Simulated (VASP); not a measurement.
# LuPO4 (I4_1/amd) in VASP: notebook

The runs below take LuPO4 through single point, with r2SCAN.

Everything below comes from runs of VASP 6.6.1. Logs are shortened: lines on timing, memory, paths and dates and some standing lists are left out, and cuts for length are marked.

### 1 The cell of the first run

The structure is tetragonal, space group I4_1/amd (No. 141). Conventional cell: a = 6.842 Å, b = 6.842 Å, c = 5.994 Å, α = 90.00°, β = 90.00°, γ = 90.00°. Within 3.0 Å of Lu (site symmetry -4m2) lie 8 O at 2.28 to 2.36 Å and 2 P at 3.00 Å. P (site symmetry -4m2) has 4 O at 1.54 Å within 2.1 Å. O (site symmetry m) has 1 P at 1.54 Å within 2.1 Å.

### 2 Single point, r2SCAN

Contents of POSCAR:

```
LuPO4
1.0
   -3.4208580100      3.4208580100      2.9967963600
    3.4208580100     -3.4208580100      2.9967963600
    3.4208580100      3.4208580100     -2.9967963600
Lu P O
2 2 8
Direct
    0.7500000000      0.2500000000      0.5000000000
    0.0000000000      0.0000000000      0.0000000000
    0.5000000000      0.5000000000      0.0000000000
    0.2500000000      0.7500000000      0.5000000000
    0.5138846053      0.3382113291      0.1756732763
    0.0882113291      0.4125380528      0.3243267237
    0.1625380528      0.3382113291      0.8243267237
    0.0882113291      0.7638846053      0.6756732763
    0.2361153947      0.9117886709      0.3243267237
    0.6617886709      0.4861153947      0.8243267237
    0.5874619472      0.9117886709      0.6756732763
    0.6617886709      0.8374619472      0.1756732763
```

Contents of INCAR.step1:

```
SYSTEM = LuPO4
ALGO = Normal
EDIFF = 1E-4
ENCUT = 520
GGA = PE
ISMEAR = -1
LASPH = .TRUE.
LCHARG = .FALSE.
LREAL = .FALSE.
LWAVE = .TRUE.
NBANDS = 66
NELM = 80
PREC = Accurate
SIGMA = 0.02
```

Contents of INCAR.step2:

```
SYSTEM = LuPO4
ALGO = Normal
EDIFF = 1E-6
ENCUT = 520
ISIF = 2
ISMEAR = -1
ISTART = 1
LASPH = .TRUE.
LCHARG = .FALSE.
LMIXTAU = .TRUE.
LREAL = .FALSE.
LWAVE = .FALSE.
METAGGA = R2SCAN
NBANDS = 66
NELM = 80
PREC = Accurate
SIGMA = 0.02
```

Contents of KPOINTS:

```
k-points
0
G
  6 6 6
  0 0 0
```

Potentials or basis: VASP PAW PBE potentials, release 64 (Lu, P, O).

Command:

```console
cat potpaw_PBE.64/Lu/POTCAR potpaw_PBE.64/P/POTCAR potpaw_PBE.64/O/POTCAR > POTCAR
cp INCAR.step1 INCAR
mpirun -np 1 vasp_std > vasp.out
cp INCAR.step2 INCAR
mpirun -np 1 vasp_std > vasp.out
```

OUTCAR:

```text
SYSTEM = LuPO4
   EDIFF = 1E-6
   ENCUT = 520
   ISIF = 2
   ISMEAR = -1
   ISTART = 1
   LASPH = .TRUE.
   LREAL = .FALSE.
   METAGGA = R2SCAN
   NELM = 80
   PREC = Accurate

 ion  position               nearest neighbor table
   1  0.750  0.250  0.500-   7 2.28  12 2.28  10 2.28   5 2.28   8 2.36   9 2.36   6 2.36  11 2.36
                             4 3.00   4 3.00   2 3.73   2 3.73   2 3.73   2 3.73
   2  0.000  0.000  0.000-   6 2.28  11 2.28   9 2.28   8 2.28   5 2.36  10 2.36  12 2.36   7 2.36
                             3 3.00   3 3.00   1 3.73   1 3.73   1 3.73   1 3.73
   3  0.500  0.500  0.000-   5 1.54  10 1.54   7 1.54  12 1.54   2 3.00   2 3.00
   4  0.250  0.750  0.500-   8 1.54   9 1.54   6 1.54  11 1.54   1 3.00   1 3.00
   5  0.514  0.338  0.176-   3 1.54   1 2.28   2 2.36
   6  0.088  0.413  0.324-   4 1.54   2 2.28   1 2.36
   7  0.163  0.338  0.824-   3 1.54   1 2.28   2 2.36
   8  0.088  0.764  0.676-   4 1.54   2 2.28   1 2.36
   9  0.236  0.912  0.324-   4 1.54   2 2.28   1 2.36
  10  0.662  0.486  0.824-   3 1.54   1 2.28   2 2.36
  11  0.587  0.912  0.676-   4 1.54   2 2.28   1 2.36
  12  0.662  0.837  0.176-   3 1.54   1 2.28   2 2.36

  LATTYP: Found a body centered tetragonal cell.
 ALAT       =     6.8417160200
 C/A-ratio  =     0.8760364655

  Lattice vectors:

 A1 = (  -3.4208580100,   3.4208580100,   2.9967963600)
 A2 = (   3.4208580100,  -3.4208580100,   2.9967963600)
 A3 = (   3.4208580100,   3.4208580100,  -2.9967963600)

Analysis of symmetry for initial positions (statically):
=====================================================================
 Subroutine PRICEL returns:
 Original cell was already a primitive cell.

 Routine SETGRP: Setting up the symmetry group for a
 body centered tetragonal supercell.

 Subroutine GETGRP returns: Found 16 space group operations
 (whereof  8 operations were pure point group operations)
 out of a pool of 16 trial point group operations.

The static configuration has the point symmetry D_2d.
 The point group associated with its full space group is D_4h.

Analysis of symmetry for dynamics (positions and initial velocities):
=====================================================================
 Subroutine PRICEL returns:
 Original cell was already a primitive cell.

 Routine SETGRP: Setting up the symmetry group for a
 body centered tetragonal supercell.

 Subroutine GETGRP returns: Found 16 space group operations
 (whereof  8 operations were pure point group operations)
 out of a pool of 16 trial point group operations.

The dynamic configuration has the point symmetry D_2d.
 The point group associated with its full space group is D_4h.

 Subroutine INISYM returns: Found 16 space group operations
 (whereof  8 operations are pure point group operations),
 and found     1 'primitive' translations

----------------------------------------------------------------------------------------

                                     Primitive cell

  volume of cell :     140.2773

  direct lattice vectors                    reciprocal lattice vectors
    -3.420858010  3.420858010  2.996796360     0.000000000  0.146162161  0.166844837
     3.420858010 -3.420858010  2.996796360     0.146162161  0.000000000  0.166844837
     3.420858010  3.420858010 -2.996796360     0.146162161  0.146162161  0.000000000

  length of vectors
     5.690810792  5.690810792  5.690810792     0.221812031  0.221812031  0.206704511

  position of ions in fractional coordinates (direct lattice)
     0.750000000  0.250000000  0.500000000
     0.000000000  0.000000000  0.000000000
     0.500000000  0.500000000  0.000000000
     0.250000000  0.750000000  0.500000000
     0.513884605  0.338211329  0.175673276
     0.088211329  0.412538053  0.324326724
     0.162538053  0.338211329  0.824326724
     0.088211329  0.763884605  0.675673276
     0.236115395  0.911788671  0.324326724
     0.661788671  0.486115395  0.824326724
     0.587461947  0.911788671  0.675673276
     0.661788671  0.837461947  0.175673276

  ion indices of the primitive-cell ions
   primitive index   ion index
                 1           1
                 2           2
                 3           3
                 4           4
                 5           5
                 6           6
                 7           7
                 8           8
                 9           9
                10          10
                11          11
                12          12

----------------------------------------------------------------------------------------

 KPOINTS: k-points

Automatic generation of k-mesh.
 Grid dimensions read from file:
 generate k-points for:    6    6    6

 Generating k-lattice:

  Cartesian coordinates                     Fractional coordinates (reciprocal lattice)
     0.000000000  0.024360360  0.027807473     0.166666667  0.000000000  0.000000000
     0.024360360  0.000000000  0.027807473     0.000000000  0.166666667  0.000000000
     0.024360360  0.024360360  0.000000000     0.000000000  0.000000000  0.166666667

  Length of vectors
     0.036968672  0.036968672  0.034450752

  Shift w.r.t. Gamma in fractional coordinates (k-lattice)
     0.000000000  0.000000000  0.000000000

 Subroutine IBZKPT returns following result:
 ===========================================

 Found     30 irreducible k-points:

 Following reciprocal coordinates:
            Coordinates               Weight
  0.000000  0.000000  0.000000      1.000000
  0.166667  0.000000  0.000000      8.000000
  0.333333  0.000000  0.000000      8.000000
  0.500000  0.000000  0.000000      4.000000
  0.166667  0.166667  0.000000      8.000000
  0.333333  0.166667 -0.000000     16.000000
[... 16 lines left out ...]
 -0.333333 -0.333333  0.166667      8.000000
 -0.166667 -0.333333  0.166667      8.000000
 [... further k-points ...]
   k-points           NKPTS =     30   k-points in BZ     NKDIM =     30   number of bands    NBANDS=     66
   number of dos      NEDOS =    301   number of ions     NIONS =     12
   total plane-waves  NPLWV =  74088
   dimension x,y,z NGX =    42 NGY =   42 NGZ =   42
   dimension x,y,z NGXF=    84 NGYF=   84 NGZF=   84
   ions per type =               2   2   8
   NGX,Y,Z   is equivalent  to a cutoff of  12.27, 12.27, 12.27 a.u.
   NGXF,Y,Z  is equivalent  to a cutoff of  24.54, 24.54, 24.54 a.u.
 SYSTEM =  LuPO4
   PREC   = accura    normal or accurate (medium, high low for compatibility)
   ISTART =      1    job   : 0-new  1-cont  2-samecut
   ICHARG =      0    charge: 1-file 2-atom 10-const
   ISPIN  =      1    spin polarized calculation?
   LNONCOLLINEAR =      F non collinear calculations
   LSORBIT =      F    spin-orbit coupling
   LASPH  =      T    aspherical Exc in radial PAW
   ENCUT  =  520.0 eV  38.22 Ry    6.18 a.u.  10.58 10.58 10.58*2*pi/ulx,y,z
   NELM   =     80;   NELMIN=  2; NELMDL=  0     # of ELM steps
   EDIFF  = 0.1E-05   stopping-criterion for ELM
   LREAL  =      F    real-space projection
   EDIFFG = 0.1E-04   stopping-criterion for IOM
   NSW    =      0    number of steps for IOM
   IBRION =     -1    ionic relax: 0-MD 1-quasi-New 2-CG
   NFREE  =      0    steps in history (QN), initial steepest desc. (CG)
   ISIF   =      2    stress and relaxation
   ISYM   =      2    0-nonsym 1-usesym 2-fastsym
   POTIM  = 0.5000    time-step for ionic-motion
   TEBEG  =    0.0;   TEEND  =   0.0 temperature during run
   PSTRESS=    0.0 pullay stress
   NELECT =     108.0000    total number of electrons
   NUPDOWN=      -1.0000    fix difference up-down
   EMIN   =  10.00;   EMAX   =-10.00  energy-range for DOS
   EFERMI =   0.00;   METHOD = LEGACY
   ISMEAR =    -1;   SIGMA  =   0.02  broadening in eV -4-tet -1-fermi 0-gaus
   EFERMI_NEDOS =   21; number of points for ismear=-14 and -15
   IALGO  =     38    algorithm
   IMIX   =      4    mixing-type and parameters
     AMIX     =   0.40;   BMIX     =  1.00
     AMIX_MAG =   1.60;   BMIX_MAG =  1.00
  volume/ion in A,a.u.               =      11.69        78.89
  Fermi-wavevector in a.u.,A,eV,Ry     =   1.500446  2.835431 30.631307  2.251338
  Thomas-Fermi vector in A             =   2.611945
   LORBIT       =      0    0 simple, 1 ext, 2 COOP (PROOUT), +10 PAW based schemes
   METAGGA = R2SCAN    functional components
   LHFCALC =     F    Hartree Fock is set to
   AEXX    =    0.0000 exact exchange contribution
   IVDW    =     0    specifies the selected vdW correction
   LEPSILON=     F    determine dielectric tensor
   LRPA    =     F    only Hartree local field effects (RPA)
 non-spin polarized calculation
  energy-cutoff  :      520.00
  volume of cell :      140.28
 maximum number of plane-waves:      3797
   NGX = 21   NGY = 21   NGZ = 21

 number of electron     107.9999994 magnetization

 Free energy of the ion-electron system (eV)
  ---------------------------------------------------
  ext. energy  EPLUGINS =         0.00000000
  ---------------------------------------------------
  free energy    TOTEN  =      -181.28465061 eV

  energy without entropy =     -181.28465061  energy(sigma->0) =     -181.28465061

 E-fermi :   1.8613     XC(G=0): -11.6123

 val. band max:        1.4587813056   @ k =   0.0000   0.0000   0.0000
 cond. band min:       8.1417976039   @ k =   0.0000   0.0000   0.0000
 fundamental gap:      6.6830162982
 Fermi energy:         1.8613427163

 k-point     1 :       0.0000    0.0000    0.0000
  band No.  band energies     occupation
      1     -53.2671      2.00000
      2     -53.2584      2.00000
      3     -23.5424      2.00000
      4     -23.5424      2.00000
      5     -23.5162      2.00000
      6     -23.4376      2.00000
[... 58 lines left out ...]
     65      11.6602      0.00000
     66      12.5350      0.00000

 k-point     2 :       0.1667    0.0000    0.0000
  band No.  band energies     occupation
      1     -53.2667      2.00000
      2     -53.2588      2.00000
      3     -23.5696      2.00000
      4     -23.5439      2.00000
      5     -23.4922      2.00000
      6     -23.4614      2.00000
[... 58 lines left out ...]
     65      11.5880      0.00000
     66      12.2414      0.00000

 k-point     3 :       0.3333    0.0000    0.0000
  band No.  band energies     occupation
      1     -53.2656      2.00000
      2     -53.2599      2.00000
      3     -23.6062      2.00000
      4     -23.5470      2.00000
      5     -23.5303      2.00000
      6     -23.4300      2.00000
[... 1438 lines left out ...]
     65      12.2114      0.00000
     66      12.2612      0.00000

 k-point    24 :      -0.1667   -0.3333    0.1667
  band No.  band energies     occupation
      1     -53.2656      2.00000
      2     -53.2599      2.00000
      3     -23.6055      2.00000
      4     -23.5486      2.00000
      5     -23.5179      2.00000
      6     -23.4840      2.00000
[... 58 lines left out ...]
     65      11.5123      0.00000
     66      12.0969      0.00000

 [... further k-points ...]

------------------------ aborting loop because EDIFF is reached ----------------------------------------

  FORCE on cell =-STRESS in cart. coord.  units (eV):
  Direction    XX          YY          ZZ          XY          YZ          ZX
  --------------------------------------------------------------------------------------
  -------------------------------------------------------------------------------------
  Total       -2.5694812     -2.5694812     -3.2513203      0.0000000     -0.0000000      0.0000000
  in kB      -29.3473370    -29.3473370    -37.1349652      0.0000000     -0.0000000      0.0000000
  external PRESSURE =     -31.9432131 kB  Pullay stress =       0.0000000 kB

 VOLUME and BASIS-vectors are now :
 -----------------------------------------------------------------------------
  energy-cutoff  :      520.00
  volume of cell :      140.28
      direct lattice vectors                 reciprocal lattice vectors
    -3.420858010  3.420858010  2.996796360     0.000000000  0.146162161  0.166844837
     3.420858010 -3.420858010  2.996796360     0.146162161  0.000000000  0.166844837
     3.420858010  3.420858010 -2.996796360     0.146162161  0.146162161  0.000000000

 POSITION                                       TOTAL-FORCE (eV/Angst)
 -----------------------------------------------------------------------------------
      0.00000      3.42086      1.49840        -0.000000      0.000000     -0.000000
      0.00000      0.00000      0.00000        -0.000000      0.000000     -0.000000
      0.00000      0.00000      2.99680        -0.000000      0.000000     -0.000000
      3.42086      0.00000      1.49840        -0.000000      0.000000     -0.000000
      0.00000      1.20191      2.02710        -0.000000     -0.108952      0.109046
      2.21895     -0.00000      0.52870         0.108952      0.000000      0.109046
      3.42086      2.21895     -0.96970        -0.000000      0.108952      0.109046
      4.62276      0.00000      0.52870        -0.108952      0.000000      0.109046
      3.42086     -1.20191      2.46809        -0.000000      0.108952     -0.109046
      2.21895      3.42086      0.96970         0.108952      0.000000     -0.109046
      3.42086      1.20191      2.46809        -0.000000     -0.108952     -0.109046
      1.20191      0.00000      3.96649        -0.108952      0.000000     -0.109046
 -----------------------------------------------------------------------------------
    total drift:                               -0.000000      0.000000      0.000000

  FREE ENERGIE OF THE ION-ELECTRON SYSTEM (eV)
  ---------------------------------------------------
  free  energy   TOTEN  =      -181.2846506126 eV

  energy  without entropy=     -181.2846506126  energy(sigma->0) =     -181.28465061
```

It took 25 min on 1 thread of Intel Xeon 8259CL, shared host; peak memory 0.43 GiB.

Results:

- Free energy: -181.2847 eV
- Pressure: -3.2 GPa
- Largest force: 0.154 eV/Å
- Band gap on the k mesh: 6.68 eV

Forces in eV/Å, atoms in the order of the input:
```
Lu   0.000  0.000  0.000
Lu   0.000  0.000  0.000
P    0.000  0.000  0.000
P    0.000  0.000  0.000
O    0.000 -0.109  0.109
O    0.109  0.000  0.109
O    0.000  0.109  0.109
O   -0.109  0.000  0.109
O    0.000  0.109 -0.109
O    0.109  0.000 -0.109
O    0.000 -0.109 -0.109
O   -0.109  0.000 -0.109
```

Levels at points of the mesh, in eV from the valence-band top:
```
           k point  band 51  band 52  band 53  band 54  band 55  band 56  band 57  band 58
(0.00, 0.00, 0.00)    -0.43    -0.38    -0.38     0.00     6.68     7.36     8.27     8.39
(0.50, 0.00, 0.00)    -0.74    -0.61    -0.19    -0.11     7.45     7.66     8.17     8.24
(0.50, 0.50, 0.00)    -0.56    -0.56    -0.35    -0.35     7.12     7.13     8.29     8.29
(0.50, 0.50, 0.50)    -0.81    -0.81    -0.52    -0.52     7.97     7.97     8.36     8.36
```

Caveat: the cell stands under tension; the PAW data sets were made with another functional, which shifts forces and pressure a little; spin-orbit coupling is left out, which moves the levels of the heavy elements. r2SCAN opens gaps a little over a GGA but as a rule still falls short of measured ones.

### 3 Single point, r2SCAN

This run uses another cell than the first one, of 12.15 Å³/atom.

Contents of POSCAR:

```
LuPO4
1.0
   -3.4650029800      3.4650029800      3.0354689600
    3.4650029800     -3.4650029800      3.0354689600
    3.4650029800      3.4650029800     -3.0354689600
Lu P O
2 2 8
Direct
    0.7500000000      0.2500000000      0.5000000000
    0.0000000000      0.0000000000      0.0000000000
    0.5000000000      0.5000000000      0.0000000000
    0.2500000000      0.7500000000      0.5000000000
    0.5122839016      0.3385453629      0.1737385387
    0.0885453629      0.4148068242      0.3262614613
    0.1648068242      0.3385453629      0.8262614613
    0.0885453629      0.7622839016      0.6737385387
    0.2377160984      0.9114546371      0.3262614613
    0.6614546371      0.4877160984      0.8262614613
    0.5851931758      0.9114546371      0.6737385387
    0.6614546371      0.8351931758      0.1737385387
```

Contents of INCAR.step1:

```
ALGO = Normal
EDIFF = 1E-4
ENCUT = 520
GGA = PE
ISMEAR = -1
LASPH = T
LCHARG = F
LREAL = F
LWAVE = T
NBANDS = 66
NELM = 100
PREC = Accurate
SIGMA = 0.02
```

Contents of INCAR.step2:

```
ALGO = Normal
EDIFF = 1E-6
ENCUT = 520
ISIF = 2
ISMEAR = -1
ISTART = 1
LASPH = T
LCHARG = F
LMIXTAU = T
LREAL = F
LWAVE = F
METAGGA = R2SCAN
NBANDS = 66
NELM = 100
PREC = Accurate
SIGMA = 0.02
```

Contents of KPOINTS:

```
k-points
0
Gamma
  6 6 6
```

Potentials or basis: VASP PAW PBE potentials, release 64 (Lu, P, O).

Command:

```console
cat potpaw_PBE.64/Lu/POTCAR potpaw_PBE.64/P/POTCAR potpaw_PBE.64/O/POTCAR > POTCAR
cp INCAR.step1 INCAR
mpirun -np 1 vasp_std > vasp.out
cp INCAR.step2 INCAR
mpirun -np 1 vasp_std > vasp.out
```

It took 21 min on 1 thread of Intel Xeon 8481C, shared host; peak memory 0.51 GiB.

The run converged. Its results:

* Free energy: -181.1127 eV
* Pressure: -8.5 GPa
* Largest force: 0.144 eV/Å
* Band gap on the k mesh: 6.35 eV

Forces in eV/Å, atoms in the order of the input:
```
Lu   0.000  0.000  0.000
Lu   0.000  0.000  0.000
P    0.000  0.000  0.000
P    0.000  0.000  0.000
O    0.000 -0.095  0.108
O    0.095  0.000  0.108
O    0.000  0.095  0.108
O   -0.095  0.000  0.108
O    0.000  0.095 -0.108
O    0.095  0.000 -0.108
O    0.000 -0.095 -0.108
O   -0.095  0.000 -0.108
```

Stress tensor (GPa, compression positive):
```
 -7.47   0.00   0.00
  0.00  -7.47   0.00
  0.00   0.00 -10.50
```

Levels at points of the mesh, in eV from the valence-band top:
```
           k point  band 50  band 51  band 52  band 53  band 54  band 55  band 56  band 57  band 58  band 59
(0.00, 0.00, 0.00)    -0.72    -0.42    -0.38    -0.38     0.00     6.35     7.11     8.00     8.16     8.16
(0.50, 0.00, 0.00)    -0.92    -0.72    -0.64    -0.18    -0.13     7.22     7.44     7.89     7.92     8.46
(0.50, 0.50, 0.00)    -0.60    -0.58    -0.58    -0.35    -0.35     6.93     6.93     8.05     8.05     8.06
(0.50, 0.50, 0.50)    -0.92    -0.80    -0.80    -0.56    -0.56     7.68     7.68     8.09     8.09     8.46
```

Caveat: the cell stands under tension; the PAW data sets were made with another functional, which shifts forces and pressure a little; spin-orbit coupling is left out, which moves the levels of the heavy elements. A k mesh can miss the band edges.

(Part 1 of 2 ends here.)
